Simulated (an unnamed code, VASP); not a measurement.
# CaF2 (Fluorite): VASP beside the unnamed code

Aim: how closely do two programs agree when they are given the same cell, functional and k mesh? The cell comes out of the VASP series on this material, whose earlier steps may have relaxed, scaled or displaced it; both programs get it as it stands.

Calculated with the unnamed code; plane waves, with VASP 6.6.1 beside it; relaxation of cell and atoms at BLYP.

## Step 1: Starting point

Symmetry: Fm-3m, No. 225, cubic system. Conventional cell: a = 5.548 Å, b = 5.548 Å, c = 5.548 Å, α = 90.00°, β = 90.00°, γ = 90.00°. Nearest to Ca lie 8 F at 2.40 Å. Nearest to F lie 4 Ca at 2.40 Å. Farther neighbours and most contacts between anions are not listed.

Structure file:

```cif
data_structure
_symmetry_space_group_name_H-M 'Fm-3m'
_symmetry_Int_Tables_number 225
_cell_length_a 5.5483
_cell_length_b 5.5483
_cell_length_c 5.5483
_cell_angle_alpha 90.000
_cell_angle_beta 90.000
_cell_angle_gamma 90.000
_cell_volume 170.79
loop_
_atom_site_label
_atom_site_type_symbol
_atom_site_symmetry_multiplicity
_atom_site_Wyckoff_symbol
_atom_site_fract_x
_atom_site_fract_y
_atom_site_fract_z
_atom_site_occupancy
Ca1 Ca 4 a 0.00000 0.00000 0.00000 1
F1 F 8 c 0.25000 0.25000 0.75000 1
```

## Step 2: VASP: relaxation of cell and atoms, BLYP

The relaxed volume is the usual yardstick between codes: its relative difference is about their pressure difference at one cell divided by the bulk modulus.

Lines of VASP's logs that name or quote its potential files are left out.

INCAR reads:

```
SYSTEM = CaF2
PREC = Accurate
ENCUT = 520
EDIFF = 1E-06
NELM = 100
ISMEAR = 0
SIGMA = 0.03
LREAL = .FALSE.
ALGO = Normal
GGA = B5
ALDAX = 1
AGGAX = 1
AGGAC = 1
ALDAC = 0
NBANDS = 18
LORBIT = 11
LWAVE = .FALSE.
LCHARG = .FALSE.
KPAR = 2
IBRION = 2
NSW = 50
ISIF = 3
EDIFFG = -0.01
```

POSCAR reads:

```
CaF2
1.0
    0.0000000000      2.7741301457      2.7741301457
    2.7741301457      0.0000000000      2.7741301457
    2.7741301457      2.7741301457      0.0000000000
Ca F
1 2
Direct
    0.0000000000      0.0000000000      0.0000000000
    0.7500000000      0.7500000000      0.7500000000
    0.2500000000      0.2500000000      0.2500000000
```

KPOINTS reads:

```
Automatic mesh
0
Gamma
8 8 8
0 0 0
```

The projector-augmented-wave data sets are Ca_sv and F (PBE family, release 64).

Command:

```sh
$ mpirun -np 2 vasp_std
```

Numbers of over 12 decimals in the logs are rounded to 6 here.

The log of the run:

```text
[banner, memory and clock lines left out]
running    2 mpi-ranks, on    1 nodes
 distrk:  each k-point on    1 cores,    2 groups
 distr:  one band on    1 cores,    1 groups

 POSCAR found type information on POSCAR CaF
 POSCAR found :  2 types and       3 ions
|                                                                             |
|               ----> ADVICE to this user running VASP <----                  |
|                                                                             |
|     You enforced a specific xc type in the INCAR file but a different       |
|     [... a line on the potential file left out ...]
|     I HOPE YOU KNOW WHAT YOU ARE DOING!                                     |
|                                                                             |

 LDA part: xc-table for (Slater(with rela. corr.)+VWN5), standard interpolation
 POSCAR, INCAR and KPOINTS ok, starting setup
 FFT: planning ... GRIDC
 FFT: planning ... GRID_SOFT
 FFT: planning ... GRID
 WAVECAR not read
 entering main loop
       N       E                     dE             d eps       ncg     rms          rms(c)
DAV:   1     0.209883195644E+03    0.20988E+03   -0.13706E+04  1044   0.135E+03
DAV:   2    -0.770392495323E+01   -0.21759E+03   -0.21150E+03  1268   0.352E+02
DAV:   3    -0.182772893289E+02   -0.10573E+02   -0.10535E+02  1176   0.827E+01
DAV:   4    -0.186438612991E+02   -0.36657E+00   -0.36615E+00  1716   0.122E+01
DAV:   5    -0.186465965912E+02   -0.27353E-02   -0.27352E-02  1164   0.116E+00    0.853E+00
DAV:   6    -0.170468267076E+02    0.15998E+01   -0.74553E+00  1066   0.182E+01    0.312E+00
DAV:   7    -0.170240248331E+02    0.22802E-01   -0.17157E-01  1242   0.381E+00    0.171E+00
DAV:   8    -0.170118314355E+02    0.12193E-01   -0.36647E-02  1142   0.207E+00    0.174E-01
DAV:   9    -0.170127433183E+02   -0.91188E-03   -0.54657E-03  1496   0.493E-01    0.121E-01
DAV:  10    -0.170128834693E+02   -0.14015E-03   -0.61822E-04  1106   0.224E-01    0.153E-02
DAV:  11    -0.170128873811E+02   -0.39118E-05   -0.31304E-05  1456   0.535E-02    0.101E-02
DAV:  12    -0.170128862756E+02    0.11055E-05   -0.83954E-06  1442   0.280E-02    0.372E-03
DAV:  13    -0.170128861965E+02    0.79109E-07   -0.12652E-06   810   0.112E-02
   1 F= -.17012886E+02 E0= -.17012886E+02  d E =-.170129E+02
 curvature:   0.00 expect dE= 0.000E+00 dE for cont linesearch  0.000E+00
 trial: gam= 0.00000 g(F)=  0.642E-47 g(S)=  0.203E-03 ort = 0.000E+00 (trialstep = 0.100E+01)
 search vector abs. value=  0.203E-03
 bond charge predicted
       N       E                     dE             d eps       ncg     rms          rms(c)
DAV:   1    -0.170152333094E+02   -0.23470E-02   -0.49478E-02  1204   0.209E+00    0.365E-01
DAV:   2    -0.170131790816E+02    0.20542E-02   -0.97479E-03  1106   0.749E-01    0.913E-02
DAV:   3    -0.170129872702E+02    0.19181E-03   -0.38931E-04  1502   0.229E-01    0.392E-02
DAV:   4    -0.170129574631E+02    0.29807E-04   -0.20078E-04  1602   0.105E-01    0.133E-02
DAV:   5    -0.170129579896E+02   -0.52651E-06   -0.31584E-06  1142   0.165E-02
   2 F= -.17012958E+02 E0= -.17012958E+02  d E =-.717931E-04
 trial-energy change:   -0.000072  1 .order   -0.000103   -0.000203   -0.000002
 step:   1.0118(harm=  1.0118)  dis= 0.00000  next Energy=   -17.012989 (dE=-0.103E-03)
 reached required accuracy - stopping structural energy minimisation
```

OUTCAR, selected parts (step 2):

```text
ion  position               nearest neighbor table
   1  0.000  0.000  0.000-   2 2.40   3 2.40   2 2.40   2 2.40   2 2.40   3 2.40   3 2.40   3 2.40

  LATTYP: Found a face centered cubic cell.
 ALAT       =     5.5482602914

 Subroutine GETGRP returns: Found 48 space group operations
 (whereof 48 operations were pure point group operations)

The static configuration has the point symmetry O_h .

 Found     29 irreducible k-points:

   k-points           NKPTS =     29   k-points in BZ     NKDIM =     29   number of bands    NBANDS=     18

   dimension x,y,z NGX =    30 NGY =   30 NGZ =   30
   dimension x,y,z NGXF=    60 NGYF=   60 NGZF=   60

   ENCUT  =  520.0 eV  38.22 Ry    6.18 a.u.   7.29  7.29  7.29*2*pi/ulx,y,z

   NELECT =      24.0000    total number of electrons

 k-points in reciprocal lattice and weights: Automatic mesh
   0.00000000  0.00000000  0.00000000       0.002
   0.12500000  0.00000000  0.00000000       0.016
   0.25000000  0.00000000  0.00000000       0.016
   0.37500000  0.00000000  0.00000000       0.016
   0.50000000  0.00000000  0.00000000       0.008
   0.12500000  0.12500000  0.00000000       0.012
   0.25000000  0.12500000  0.00000000       0.047
   0.37500000  0.12500000  0.00000000       0.047
   0.50000000  0.12500000  0.00000000       0.047
[...]
-0.37500000  0.50000000  0.12500000       0.023
  -0.25000000  0.50000000  0.25000000       0.012

 average (electrostatic) potential at core
       1 -46.2031       2 -76.9343       3 -76.9343

 E-fermi :  -0.7893

 k-point     1 :       0.0000    0.0000    0.0000
  band No.  band energies     occupation
    ...
      8      -3.0154      2.00000
      9      -3.0154      2.00000
     10      -1.3152      2.00000
     11      -1.3152      2.00000
     12      -1.3152      2.00000
     13       6.0261      0.00000
     14       7.8886      0.00000
     15       7.8886      0.00000
     16       9.7545      0.00000
     17       9.7545      0.00000
    ...

 k-point     2 :       0.1250    0.0000    0.0000
  band No.  band energies     occupation
    ...
      8      -2.9512      2.00000
      9      -2.9026      2.00000
     10      -1.4831      2.00000
     11      -1.3812      2.00000
     12      -1.3812      2.00000
     13       6.4129      0.00000
     14       7.9158      0.00000
     15       7.9158      0.00000
     16       9.6173      0.00000
     17       9.7197      0.00000
    ...

 k-point     3 :       0.2500    0.0000    0.0000
  band No.  band energies     occupation
    ...
      8      -2.7817      2.00000
      9      -2.6351      2.00000
     10      -1.8369      2.00000
     11      -1.5508      2.00000
     12      -1.5508      2.00000
     13       7.3007      0.00000
     14       7.9816      0.00000
     15       7.9816      0.00000
     16       9.4032      0.00000
     17       9.6366      0.00000
    ...

  Total        0.0007580      0.0007580      0.0007580      0.0000000     -0.0000000      0.0000000
  in kB        0.0283533      0.0283533      0.0283533      0.0000000     -0.0000000      0.0000000
  external PRESSURE =       0.0283533 kB  Pullay stress =       0.0000000 kB

  energy-cutoff  :      520.00
  volume of cell :       42.83
      direct lattice vectors                 reciprocal lattice vectors
     0.000000000  2.777023610  2.777023610    -0.180048883  0.180048883  0.180048883
     2.777023610  0.000000000  2.777023610     0.180048883 -0.180048883  0.180048883
     2.777023610  2.777023610  0.000000000     0.180048883  0.180048883 -0.180048883

 POSITION                                       TOTAL-FORCE (eV/Angst)
 -----------------------------------------------------------------------------------
      2.77702      0.00000      2.77702        -0.000000      0.000000     -0.000000
      4.16554      4.16554      4.16554         0.000000      0.000000      0.000000
      1.38851      1.38851      1.38851        -0.000000     -0.000000     -0.000000
 -----------------------------------------------------------------------------------
    total drift:                                0.000000     -0.000000      0.000000

  FREE ENERGIE OF THE ION-ELECTRON SYSTEM (eV)
  ---------------------------------------------------
  free  energy   TOTEN  =       -17.0129579896 eV

  energy  without entropy=      -17.0129579896  energy(sigma->0) =      -17.01295799

 reached required accuracy - stopping structural energy minimisation

 total charge
# of ion       s       p       d       tot
------------------------------------------
    1        2.016   5.859   0.195   8.070
    2        1.724   4.381   0.000   6.105
    3        1.724   4.381   0.000   6.105
--------------------------------------------------
tot          5.464  14.620   0.195  20.279

[... 3 further parts left out ...]
```

CONTCAR:

```
CaF2
   1.00000000000000
     0.0000000000000000    2.7770236104246675    2.7770236104246675
     2.7770236104246675    0.0000000000000000    2.7770236104246675
     2.7770236104246675    2.7770236104246675    0.0000000000000000
  Ca              F
     1     2
Direct
     0.0000000000000000    1.0000000000000000    0.0000000000000000
     0.7500000000000000    0.7500000000000000    0.7500000000000000
     0.2500000000000000    0.2500000000000000    0.2500000000000000
```

## Step 3: unnamed code: relaxation of cell and atoms, BLYP

The unnamed code runs on its default PAW (the set named soft_2) files.

The same cell, functional (in two slightly different forms), mesh and smearing now go to the unnamed code, which takes its cutoff from its data sets.

input.yaml reads:

```yaml
crystal:
  lattice:
    - [0.0, 2.7741301457, 2.7741301457]
    - [2.7741301457, 0.0, 2.7741301457]
    - [2.7741301457, 2.7741301457, 0.0]
  atoms:
    - { symbol: Ca, position: [0.0, 0.0, 0.0] }
    - { symbol: F, position: [0.75, 0.75, 0.75] }
    - { symbol: F, position: [0.25, 0.25, 0.25] }
hamiltonian:
  xc: blyp
  pseudopotentials: { kind: paw }
kpoints:
  mp_grid: { grid: [8, 8, 8] }
scf:
  occupations: { method: gaussian, width: 0.03 }
relax:
  f_tol: 0.01
  max_steps: 60
  cell: { stress_tol: 0.05 }
output:
  forces: true
  stress: true
```

Command:

```sh
$ dft run input.yaml --threads 4 --pin off --max-ram 9216MiB --backend cpu --events-out ev --progress --plain --runs-dir out
```

The log of the run:

```text
Engine: dft, aarch64-unknown-linux-gnu
Pseudopotentials: kind: paw
Pseudopotential: Ca, paw, valence charge 10, recommended cutoff 420 eV (normal), Ca.paw
Pseudopotential: F, paw, valence charge 7, recommended cutoff 420 eV (normal), F.paw
Functional definition: BLYP
  parameter beta = 0.0042
  parameter a = 0.04918
  parameter b = 0.132
  parameter c = 0.2533
  parameter d = 0.349
  exchange = b88_x(beta = beta)
  correlation = lyp_c(a = a, b = b, c = c, d = d)
Crystal: 3 atoms, lattice volume = 42.698 Å³
Basis set: ecut = 420 eV, 869 PW (Γ), exchange–correlation on 54×54×54 points (8 copies of the dense FFT grid, shifted against one another)
Bands: 16, of which v1, the nominal top of the filled ones, is band 12 counted from 1 (11 counted from 0)
Symmetry: 48 space group operations
Space group: Fm-3m (ITA 225), of the structure as read, at distance tolerance 3.5e-5 Å
k-points: 29 of 512
Non-local potential: Ca, projectors of the file, l = 0: 3, l = 1: 2, l = 2: 2
Non-local potential: F, projectors of the file, l = 0: 2, l = 1: 2, l = 2: 1
PAW form: soft (Blöchl's): semilocal exchange-correlation on the pseudo side does not see the compensation charge
PAW frozen core: Ca, regenerated for the run's functional, and the local potential with it (the file was generated under x = pbe(κ = 0.804, μ = 0.219515), c = pbe(β = 0.066725))
PAW frozen core: F, regenerated for the run's functional, and the local potential with it (the file was generated under x = pbe(κ = 0.804, μ = 0.219515), c = pbe(β = 0.066725))
PAW one-centre angular grid: Ca, 110 points (default); XC on 64 Gauss nodes
PAW one-centre angular grid: F, 110 points (default); XC on 64 Gauss nodes
Initial density: superposition of atomic densities (neutral atoms: chi_scale 0, normalization atom), corrected by the library's trained network
Initial wavefunctions: pseudopotential atomic-orbital guess
Functional: x = b88, c = lyp
SCF iter   1: F=—  HF=-3450.924859 eV  |F-HF|=—  |Δ(HF+E_count)|=         —  Δρ=1.10e-2  dr2=2.28e-2  ethr=1.77e-3  ⟨swp⟩=6.8  Hψ=2858  notcnv=0
preconditioner: auto → none  [insulator: Δε(μ)=7.222 eV  Ē_g=18.232 eV  σ=0.030 eV  W_gap=1.00  n_scr=14 (ndim 8)  ℏωp=26.7 eV  f_vac=0.130  D(μ)=0.00/eV (n_scr^D=0)  ε∞_Penn≈3.1]
SCF iter   2: F=—  HF=-3450.921378 eV  |F-HF|=—  |Δ(HF+E_count)|=   3.48e-3  Δρ=5.42e-3  dr2=9.23e-3  ethr=9.51e-5  ⟨swp⟩=2.0  Hψ=1131  notcnv=0
SCF iter   3: F=—  HF=-3450.918779 eV  |F-HF|=—  |Δ(HF+E_count)|=   2.60e-3  Δρ=1.35e-3  dr2=1.88e-4  ethr=3.85e-5  ⟨swp⟩=2.0  Hψ=754  notcnv=0
SCF iter   4: F=—  HF=-3450.918745 eV  |F-HF|=—  |Δ(HF+E_count)|=   3.45e-5  Δρ=2.16e-4  dr2=1.29e-5  ethr=7.84e-7  ⟨swp⟩=2.4  Hψ=813  notcnv=0
SCF iter   5: F=—  HF=-3450.919174 eV  |F-HF|=—  |Δ(HF+E_count)|=   4.29e-4  Δρ=6.20e-5  dr2=9.44e-7  ethr=5.39e-8  ⟨swp⟩=2.0  Hψ=812  notcnv=0
SCF iter   6: F=-3450.919174 eV  HF=-3450.919174 eV  |F-HF|=9.40e-9  |Δ(HF+E_count)|=   1.60e-7  Δρ=1.06e-5  dr2=2.46e-8  ethr=4.17e-10  ⟨swp⟩=4.1  Hψ=1610  notcnv=0
SCF 1 converged in 6 iterations: F = -3450.919174 eV  dr2 = 2.46e-8
  greatest PAW one-centre occupation: 0.996 electrons in one spin orbital (limit 2), on the Ca atom at site 0 (counted from 0), in its partial waves of l = 0
relax step   1: F+E_penalty+E_count = -3450.91917352 eV  Δ(F+E_penalty+E_count) = +0.000e0 eV  max|allowed force component| = 2.313e-18 eV/Å  Δτ_max = 0.0000 Å  P = +0.065 GPa  Ω = 42.698 Å³  (6 SCF iters, dr2 threshold 1.00e-7 eV, accepted)
[...]
relax step   2: F+E_penalty+E_count = -3450.91904366 eV  Δ(F+E_penalty+E_count) = +1.299e-4 eV  max|allowed force component| = 2.660e-17 eV/Å  Δτ_max = 0.0000 Å  P = +0.001 GPa  Ω = 42.731 Å³  energy of the carried Pulay correction = -1.366e-4 eV  (4 SCF iters, dr2 threshold 1.06e-8 eV, accepted)
[...]
relax step   3: F+E_penalty+E_count = -3450.91909490 eV  Δ(F+E_penalty+E_count) = -5.125e-5 eV  max|allowed force component| = 2.583e-17 eV/Å  Δτ_max = 0.0000 Å  P = +0.007 GPa  Ω = 42.731 Å³  stress off target by 6.77e-3 GPa  SCF on the basis re-selected at this cell (its energy is not comparable with the rows above)  (6 SCF iters)
basis re-selected at this cell: Δ(F+E_penalty+E_count) = -5.125e-5 eV, ΔP = +0.006 GPa vs the last step (what re-selecting the basis moved, of the pressure what is left beyond the Pulay correction that the steps carried, after the strain that the cell walked since its last selection, with what the two solves' SCF thresholds leave and, on support functions, any second-order correction that the steps lacked; it is no m [...]
SCF converged after 6 iterations
Free energy (F): -3450.919095 eV
Harris-Foulkes:  -3450.919095 eV  (|F-HF|=6.23e-11)
Internal energy: -3450.919095 eV  (E = F + TS)
E sigma→0 (E₀):  -3450.919095 eV
Fermi energy:    6.594151 eV
--- Per-component energies (eV) ---
  E_band       = -193.172555
  E_kinetic    = 691.678655
  E_local      = -1830.327910  (includes V_loc(G=0)·N_el)
  E_nonlocal   = 212.193243
  E_hartree    = 652.672506
  E_xc         = -296.016298
  E_vxc        = -373.859674  (∫ρ·V_xc dr)
  E_paw        = -1273.558666  (= ΣΔE_a)
  E_vpaw       = -198.206021  (= ΣTr[D̂ρ^β])
  E_aug_tail   = 0.004105  (compensation charges beyond the density's cutoff)
  E_ewald      = -1607.588267
  E_core_change = 0.023537  (= ΣΔE_core)
  E_smearing   = -0.000000  (= −TS)
  E_closure    = 0.000000  (closes the sum)
  Σ components = -3450.919095   (vs F -3450.919095, Δ=0.00e0)
--- Forces (eV/Å), atoms counted from 1 ---
  atom   1  Ca     0.00000000     0.00000000    -0.00000000
  atom   2  F     -0.00000000    -0.00000000    -0.00000000
  atom   3  F      0.00000000     0.00000000     0.00000000
  max |Σ_I F_I| component: 5.78e-18 eV/Å
--- Stress (GPa, compression-positive) ---
        0.006768      -0.000000      -0.000000
       -0.000000       0.006768      -0.000000
       -0.000000       0.000000       0.006768
  P = ⅓ Tr σ = 0.0068 GPa (0.068 kbar)
--- Relaxed structure (2 steps of the walk, 2 accepted, 1 SCFs on fresh bases) ---
  F+E_penalty+E_count = -3450.91909490 eV   max|allowed force component| = 2.583e-17 eV/Å   (the final SCF, on the basis selected at the relaxed cell)
  cell:  # Å, volume = 42.7308 Å³
    - [0, 2.774833, 2.774833]
    - [2.774833, 0, 2.774833]
    - [2.774833, 2.774833, 0]
  atoms:
    - { symbol: Ca, position: [0, 0, 0] }
    - { symbol: F, position: [0.750000, 0.750000, 0.750000] }
    - { symbol: F, position: [0.25, 0.25, 0.25] }
```

Run time: 1.9 s. Hardware: 4 threads of Arm Neoverse V1, shared host; peak memory 0.3 GiB.

## Step 4: Side by side

Known differences besides the PAW data sets themselves: both relaxations stop at a tolerance, which leaves soft axes loose, and VASP keeps its plane-wave basis; the cutoff is 420 eV in the unnamed code and 520 eV in VASP; the unnamed code makes its cores anew for this functional, VASP keeps those of its PBE data sets; VASP leaves aspherical gradient terms in its spheres out (LASPH is not set), the unnamed code keeps them; VASP's log shows a relativistic correction to its local exchange, the unnamed code's none; the unnamed code adds a Pulay correction to the stress that steers its cell, VASP none. Total energies have different zeros and are not compared.

Both answers:

| quantity | unnamed code | VASP | difference |
| --- | --- | --- | --- |
| volume (Å³) | 42.73 | 42.83 | -0.24 % |
| edge a after relaxation, in the typed setting (Å) | 3.924 | 3.927 | -0.08 % |

The walks stopped with 0.01 GPa left in the unnamed code and 0.00 GPa in VASP; each walk ends within a tolerance, so the volume difference is uncertain by about these residues over the bulk modulus, most in soft cells.

## Step 5: Outcome

| Quantity | Value |
| --- | --- |
| difference in volume (relaxation of cell and atoms, BLYP) | -0.24 % |

The difference in volume is -0.24 % (relaxation of cell and atoms, BLYP), within the 1.2 % picked in this series as the mark of a large difference, as far as the stopping tolerances let one tell. Differences of this kind measure data sets and numerical settings, not the functional's error against experiment.

[Lines on the potential files, build, host, timing and source positions are cut from VASP's logs without a mark.]

[Logs are printed without paths, hosts, clocks, repeated set-up lines and the standing remarks that a program may print on its own settings, such as how far it seeks lower states.]

[Hosts, paths, dates, database ids (printed as entryN), source tags and the programs' standing remarks are cut or masked in the printed files.]
